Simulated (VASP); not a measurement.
# Cd3Pd (Pm-3m) in VASP: a series of runs

Runs on Cd3Pd. Level: PBEsol+D4. Tasks: single point.

Everything below comes from runs of VASP 6.6.1. Logs are shortened: lines on timing, memory, paths and dates and some standing lists are left out, and cuts for length are marked.

### Step 1. The cell of the first run

The structure is cubic, space group Pm-3m (No. 221). Conventional cell: a = 4.180 Å, b = 4.180 Å, c = 4.180 Å, α = 90.00°, β = 90.00°, γ = 90.00°. Cd (site symmetry 4/mmm) has 8 Cd at 2.96 Å and 4 Pd at 2.96 Å within 3.9 Å. Pd (site symmetry m-3m) has 12 Cd at 2.96 Å within 3.9 Å.

### Step 2. Single point, PBEsol+D4

File INCAR:

```
SYSTEM = Cd3Pd
PREC = Accurate
ENCUT = 520
EDIFF = 1E-6
ISMEAR = 1
SIGMA = 0.1
LREAL = .False.
LASPH = .True.
NELM = 60
ALGO = Normal
ISIF = 2
LWAVE = .False.
LCHARG = .False.
GGA = PS
IVDW = 13
NBANDS = 31
```

File KPOINTS:

```
Automatic mesh
0
Gamma
  6 6 6
  0 0 0
```

File POSCAR:

```
Cd3Pd
1.0
    4.1802333234      0.0000000000      0.0000000000
    0.0000000000      4.1802333234      0.0000000000
    0.0000000000      0.0000000000      4.1802333234
Cd Pd
3 1
Direct
    0.0000000000      0.5000000000      0.5000000000
    0.5000000000      0.0000000000      0.5000000000
    0.5000000000      0.5000000000      0.0000000000
    0.0000000000      0.0000000000      0.0000000000
```

Potentials or basis: VASP PAW PBE potentials, release 64 (Cd, Pd).

Run with:

```console
> cat potpaw_PBE.64/Cd/POTCAR potpaw_PBE.64/Pd/POTCAR > POTCAR
> mpirun -np 1 vasp_std > vasp.out
```

OUTCAR:

```text
SYSTEM = Cd3Pd
   PREC = Accurate
   ENCUT = 520
   EDIFF = 1E-6
   ISMEAR = 1
   LREAL = .False.
   LASPH = .True.
   NELM = 60
   ISIF = 2
   GGA = PS
   IVDW = 13

 ion  position               nearest neighbor table
   1  0.000  0.500  0.500-   2 2.96   3 2.96   4 2.96   3 2.96   4 2.96   2 2.96   4 2.96   4 2.96
                             2 2.96   3 2.96   3 2.96   2 2.96
   2  0.500  0.000  0.500-   1 2.96   3 2.96   4 2.96   3 2.96   4 2.96   1 2.96   3 2.96   3 2.96
                             1 2.96   4 2.96   4 2.96   1 2.96
   3  0.500  0.500  0.000-   1 2.96   2 2.96   4 2.96   1 2.96   2 2.96   2 2.96   4 2.96   2 2.96
                             1 2.96   4 2.96   1 2.96   4 2.96
   4  0.000  0.000  0.000-   1 2.96   2 2.96   3 2.96   1 2.96   2 2.96   1 2.96   3 2.96   1 2.96
                             2 2.96   3 2.96   2 2.96   3 2.96

  LATTYP: Found a simple cubic cell.
 ALAT       =     4.1802333234

  Lattice vectors:

 A1 = (   4.1802333234,   0.0000000000,   0.0000000000)
 A2 = (   0.0000000000,   4.1802333234,   0.0000000000)
 A3 = (   0.0000000000,   0.0000000000,   4.1802333234)

Analysis of symmetry for initial positions (statically):
=====================================================================
 Subroutine PRICEL returns:
 Original cell was already a primitive cell.

 Routine SETGRP: Setting up the symmetry group for a
 simple cubic supercell.

 Subroutine GETGRP returns: Found 48 space group operations
 (whereof 48 operations were pure point group operations)
 out of a pool of 48 trial point group operations.

The static configuration has the point symmetry O_h .

Analysis of symmetry for dynamics (positions and initial velocities):
=====================================================================
 Subroutine PRICEL returns:
 Original cell was already a primitive cell.

 Routine SETGRP: Setting up the symmetry group for a
 simple cubic supercell.

 Subroutine GETGRP returns: Found 48 space group operations
 (whereof 48 operations were pure point group operations)
 out of a pool of 48 trial point group operations.

The dynamic configuration has the point symmetry O_h .

 Subroutine INISYM returns: Found 48 space group operations
 (whereof 48 operations are pure point group operations),
 and found     1 'primitive' translations

----------------------------------------------------------------------------------------

                                     Primitive cell

  volume of cell :      73.0469

  direct lattice vectors                    reciprocal lattice vectors
     4.180233323  0.000000000  0.000000000     0.239221097  0.000000000  0.000000000
     0.000000000  4.180233323  0.000000000     0.000000000  0.239221097  0.000000000
     0.000000000  0.000000000  4.180233323     0.000000000  0.000000000  0.239221097

  length of vectors
     4.180233323  4.180233323  4.180233323     0.239221097  0.239221097  0.239221097

  position of ions in fractional coordinates (direct lattice)
     0.000000000  0.500000000  0.500000000
     0.500000000  0.000000000  0.500000000
     0.500000000  0.500000000  0.000000000
     0.000000000  0.000000000  0.000000000

  ion indices of the primitive-cell ions
   primitive index   ion index
                 1           1
                 2           2
                 3           3
                 4           4

----------------------------------------------------------------------------------------

 KPOINTS: Automatic mesh

Automatic generation of k-mesh.
 Grid dimensions read from file:
 generate k-points for:    6    6    6

 Generating k-lattice:

  Cartesian coordinates                     Fractional coordinates (reciprocal lattice)
     0.039870183  0.000000000  0.000000000     0.166666667  0.000000000  0.000000000
     0.000000000  0.039870183  0.000000000     0.000000000  0.166666667  0.000000000
     0.000000000  0.000000000  0.039870183     0.000000000  0.000000000  0.166666667

  Length of vectors
     0.039870183  0.039870183  0.039870183

  Shift w.r.t. Gamma in fractional coordinates (k-lattice)
     0.000000000  0.000000000  0.000000000

 Subroutine IBZKPT returns following result:
 ===========================================

 Found     20 irreducible k-points:

 Following reciprocal coordinates:
            Coordinates               Weight
  0.000000  0.000000  0.000000      1.000000
  0.166667  0.000000  0.000000      6.000000
  0.333333  0.000000  0.000000      6.000000
  0.500000  0.000000  0.000000      3.000000
  0.166667  0.166667  0.000000     12.000000
  0.333333  0.166667  0.000000     24.000000
[... 12 lines left out ...]
  0.500000  0.500000  0.333333      6.000000
  0.500000  0.500000  0.500000      1.000000
   k-points           NKPTS =     20   k-points in BZ     NKDIM =     20   number of bands    NBANDS=     31
   number of dos      NEDOS =    301   number of ions     NIONS =      4
   total plane-waves  NPLWV =  32768
   dimension x,y,z NGX =    32 NGY =   32 NGZ =   32
   dimension x,y,z NGXF=    64 NGYF=   64 NGZF=   64
   ions per type =               3   1
   NGX,Y,Z   is equivalent  to a cutoff of  12.73, 12.73, 12.73 a.u.
   NGXF,Y,Z  is equivalent  to a cutoff of  25.45, 25.45, 25.45 a.u.
 SYSTEM =  Cd3Pd
   PREC   = accura    normal or accurate (medium, high low for compatibility)
   ISTART =      0    job   : 0-new  1-cont  2-samecut
   ICHARG =      2    charge: 1-file 2-atom 10-const
   ISPIN  =      1    spin polarized calculation?
   LNONCOLLINEAR =      F non collinear calculations
   LSORBIT =      F    spin-orbit coupling
   LASPH  =      T    aspherical Exc in radial PAW
   ENCUT  =  520.0 eV  38.22 Ry    6.18 a.u.   7.77  7.77  7.77*2*pi/ulx,y,z
   NELM   =     60;   NELMIN=  2; NELMDL= -5     # of ELM steps
   EDIFF  = 0.1E-05   stopping-criterion for ELM
   LREAL  =      F    real-space projection
   EDIFFG = 0.1E-04   stopping-criterion for IOM
   NSW    =      0    number of steps for IOM
   IBRION =     -1    ionic relax: 0-MD 1-quasi-New 2-CG
   NFREE  =      0    steps in history (QN), initial steepest desc. (CG)
   ISIF   =      2    stress and relaxation
   ISYM   =      2    0-nonsym 1-usesym 2-fastsym
   POTIM  = 0.5000    time-step for ionic-motion
   TEBEG  =    0.0;   TEEND  =   0.0 temperature during run
   PSTRESS=    0.0 pullay stress
   NELECT =      46.0000    total number of electrons
   NUPDOWN=      -1.0000    fix difference up-down
   EMIN   =  10.00;   EMAX   =-10.00  energy-range for DOS
   EFERMI =   0.00;   METHOD = LEGACY
   ISMEAR =     1;   SIGMA  =   0.10  broadening in eV -4-tet -1-fermi 0-gaus
   EFERMI_NEDOS =   21; number of points for ismear=-14 and -15
   IALGO  =     38    algorithm
   IMIX   =      4    mixing-type and parameters
     AMIX     =   0.40;   BMIX     =  1.00
     AMIX_MAG =   1.60;   BMIX_MAG =  1.00
  volume/ion in A,a.u.               =      18.26       123.24
  Fermi-wavevector in a.u.,A,eV,Ry     =   1.403224  2.651708 26.790372  1.969037
  Thomas-Fermi vector in A             =   2.525907
   LORBIT       =      0    0 simple, 1 ext, 2 COOP (PROOUT), +10 PAW based schemes
   GGA     = PS    functional components
   LHFCALC =     F    Hartree Fock is set to
   AEXX    =    0.0000 exact exchange contribution
   IVDW    =    13    specifies the selected vdW correction
   LEPSILON=     F    determine dielectric tensor
   LRPA    =     F    only Hartree local field effects (RPA)
 non-spin polarized calculation
 Methfessel and Paxton  Order N= 1 SIGMA  =   0.10
  energy-cutoff  :      520.00
  volume of cell :       73.05
 maximum number of plane-waves:      1984
 NGX is ok and might be reduce to    32
   NGX = 15   NGY = 15   NGZ = 15

 number of electron      46.0000046 magnetization

 Free energy of the ion-electron system (eV)
  ---------------------------------------------------
  ext. energy  EPLUGINS =         0.00000000
  ---------------------------------------------------
  free energy    TOTEN  =       -10.50922644 eV

  energy without entropy =      -10.50695130  energy(sigma->0) =      -10.50846806

 E-fermi :   4.7217     XC(G=0): -12.1238

 val. band max:        4.3856307832   @ k =   0.5000   0.3333   0.1667
 cond. band min:       4.7528117956   @ k =   0.3333   0.1667   0.0000
 fundamental gap:      0.3671810124
 Fermi energy:         4.7216930096

 k-point     1 :       0.0000    0.0000    0.0000
  band No.  band energies     occupation
      1      -5.5831      2.00000
      2      -5.2728      2.00000
      3      -5.2728      2.00000
      4      -5.2728      2.00000
      5      -4.9243      2.00000
      6      -4.9243      2.00000
[... 23 lines left out ...]
     30      12.7187      0.00000
     31      13.6663      0.00000

 k-point     2 :       0.1667    0.0000    0.0000
  band No.  band energies     occupation
      1      -5.4742      2.00000
      2      -5.2381      2.00000
      3      -5.1786      2.00000
      4      -5.1786      2.00000
      5      -4.8825      2.00000
      6      -4.8245      2.00000
[... 23 lines left out ...]
     30      12.0999      0.00000
     31      12.6188      0.00000

 k-point     3 :       0.3333    0.0000    0.0000
  band No.  band energies     occupation
      1      -5.2148      2.00000
      2      -5.1601      2.00000
      3      -4.9091      2.00000
      4      -4.9091      2.00000
      5      -4.7964      2.00000
      6      -4.5762      2.00000
[... 23 lines left out ...]
     30      11.2581      0.00000
     31      14.1169      0.00000

 k-point     4 :       0.5000    0.0000    0.0000
  band No.  band energies     occupation
      1      -5.1152      2.00000
      2      -5.0416      2.00000
      3      -4.7302      2.00000
      4      -4.5916      2.00000
      5      -4.5916      2.00000
      6      -4.3936      2.00000
[... 499 lines left out ...]
     30      16.3712      0.00000
     31      16.7331      0.00000

 k-point    19 :       0.5000    0.5000    0.3333
  band No.  band energies     occupation
      1      -5.0751      2.00000
      2      -5.0744      2.00000
      3      -5.0744      2.00000
      4      -5.0461      2.00000
      5      -4.5721      2.00000
      6      -4.5721      2.00000
[... 23 lines left out ...]
     30      17.4068      0.00000
     31      17.4068      0.00000

 k-point    20 :       0.5000    0.5000    0.5000
  band No.  band energies     occupation
      1      -5.1528      2.00000
      2      -5.1528      2.00000
      3      -5.1528      2.00000
      4      -5.1324      2.00000
      5      -4.5766      2.00000
      6      -4.5766      2.00000
[... 23 lines left out ...]
     30      18.8685      0.00000
     31      18.8685      0.00000

------------------------ aborting loop because EDIFF is reached ----------------------------------------

  DFT-D4 for vdW energy calculation

  Edisp (eV):   -1.06628

  FORCE on cell =-STRESS in cart. coord.  units (eV):
  Direction    XX          YY          ZZ          XY          YZ          ZX
  --------------------------------------------------------------------------------------
  -------------------------------------------------------------------------------------
  Total      -1.39594    -1.39594    -1.39594     0.00000     0.00000     0.00000
  in kB     -30.61787   -30.61787   -30.61787     0.00000     0.00000     0.00000
  external pressure =      -30.62 kB  Pullay stress =        0.00 kB

 VOLUME and BASIS-vectors are now :
 -----------------------------------------------------------------------------
  energy-cutoff  :      520.00
  volume of cell :       73.05
      direct lattice vectors                 reciprocal lattice vectors
     4.180233323  0.000000000  0.000000000     0.239221097  0.000000000  0.000000000
     0.000000000  4.180233323  0.000000000     0.000000000  0.239221097  0.000000000
     0.000000000  0.000000000  4.180233323     0.000000000  0.000000000  0.239221097

 POSITION                                       TOTAL-FORCE (eV/Angst)
 -----------------------------------------------------------------------------------
      0.00000      2.09012      2.09012         0.000000      0.000000      0.000000
      2.09012      0.00000      2.09012         0.000000      0.000000      0.000000
      2.09012      2.09012      0.00000         0.000000      0.000000      0.000000
      0.00000      0.00000      0.00000         0.000000      0.000000      0.000000
 -----------------------------------------------------------------------------------
    total drift:                                0.000000     -0.000000     -0.000000

  FREE ENERGIE OF THE ION-ELECTRON SYSTEM (eV)
  ---------------------------------------------------
  free  energy   TOTEN  =       -11.5755050430 eV

  energy  without entropy=      -11.5732299004  energy(sigma->0) =      -11.57474666
```

Wall time 48 s (1 thread of AMD EPYC 7R13, shared host); peak memory 0.16 GiB.

What came out:

```yaml
Free_energy: -11.5755 eV
Pressure: -3.1 GPa
Band_gap_on_the_k_mesh: zero (bands 23 and 24 overlap by 5.19 eV)
Dispersion_energy_per_atom: -0.267 eV
```

Levels at points of the mesh, in eV from the Fermi level:
```csv
k point,band 21,band 22,band 23,band 24,band 25,band 26
"(0.00, 0.00, 0.00)",-2.24,-0.34,-0.34,-0.34,3.66,3.66
"(0.50, 0.00, 0.00)",-2.30,-2.28,3.33,3.43,3.43,3.65
"(0.50, 0.50, 0.00)",-2.89,-2.37,-1.33,-1.18,5.48,6.10
"(0.50, 0.50, 0.50)",-2.18,-1.85,-1.85,-1.85,0.94,0.94
```

Caveat: the cell stands under tension; the PAW data sets were made with another functional, which shifts forces and pressure a little.

### Step 3. Single point, PBEsol+D4

This run uses another cell than the first one, of 18.63 Å³/atom.

File INCAR:

```
PREC     = Accurate       # precision mode
ENCUT    = 520            # plane-wave cutoff, eV
EDIFF    = 1E-6           # SCF threshold, eV
ISMEAR   = 1              # smearing method
SIGMA    = 0.1            # smearing width, eV
LREAL    = False          # projectors in reciprocal space
LASPH    = True           # aspherical terms in the spheres
NELM     = 60             # most SCF steps
ALGO     = Normal         # electronic algorithm
ISIF     = 2              # what is computed and relaxed
LWAVE    = False          # write WAVECAR
LCHARG   = False          # write CHGCAR
GGA      = PS             # functional
IVDW     = 13             # dispersion correction
NBANDS   = 31             # bands
```

File KPOINTS:

```
regular mesh
0
Gamma
  6 6 6
```

File POSCAR:

```
Cd3Pd
1.0
    4.2084790000      0.0000000000      0.0000000000
    0.0000000000      4.2084790000      0.0000000000
    0.0000000000      0.0000000000      4.2084790000
Cd Pd
3 1
Direct
    0.0000000000      0.5000000000      0.5000000000
    0.5000000000      0.0000000000      0.5000000000
    0.5000000000      0.5000000000      0.0000000000
    0.0000000000      0.0000000000      0.0000000000
```

Potentials or basis: VASP PAW PBE potentials, release 64 (Cd, Pd).

Run with:

```console
> cat potpaw_PBE.64/Cd/POTCAR potpaw_PBE.64/Pd/POTCAR > POTCAR
> mpirun -np 1 vasp_std > vasp.out
```

It took 57 s on 1 thread of AMD EPYC 7R13, shared host; peak memory 0.17 GiB.

The run converged. Its results:

```yaml
Free_energy: -11.5385 eV
Pressure: -4.9 GPa
Band_gap_on_the_k_mesh: zero (bands 23 and 24 overlap by 5.01 eV)
Dispersion_energy_per_atom: -0.261 eV
```

Levels at points of the mesh, in eV from the Fermi level:
```
           k point  band 21  band 22  band 23  band 24  band 25  band 26
(0.00, 0.00, 0.00)    -2.19    -0.29    -0.29    -0.29     3.54     3.54
(0.50, 0.00, 0.00)    -2.24    -2.23     3.23     3.39     3.39     3.62
(0.50, 0.50, 0.00)    -2.82    -2.31    -1.31    -1.16     5.40     5.99
(0.50, 0.50, 0.50)    -2.13    -1.77    -1.77    -1.77     0.88     0.88
```

Caveat: the cell stands under tension; the PAW data sets were made with another functional, which shifts forces and pressure a little.

(Part 1 of 3 ends here.)
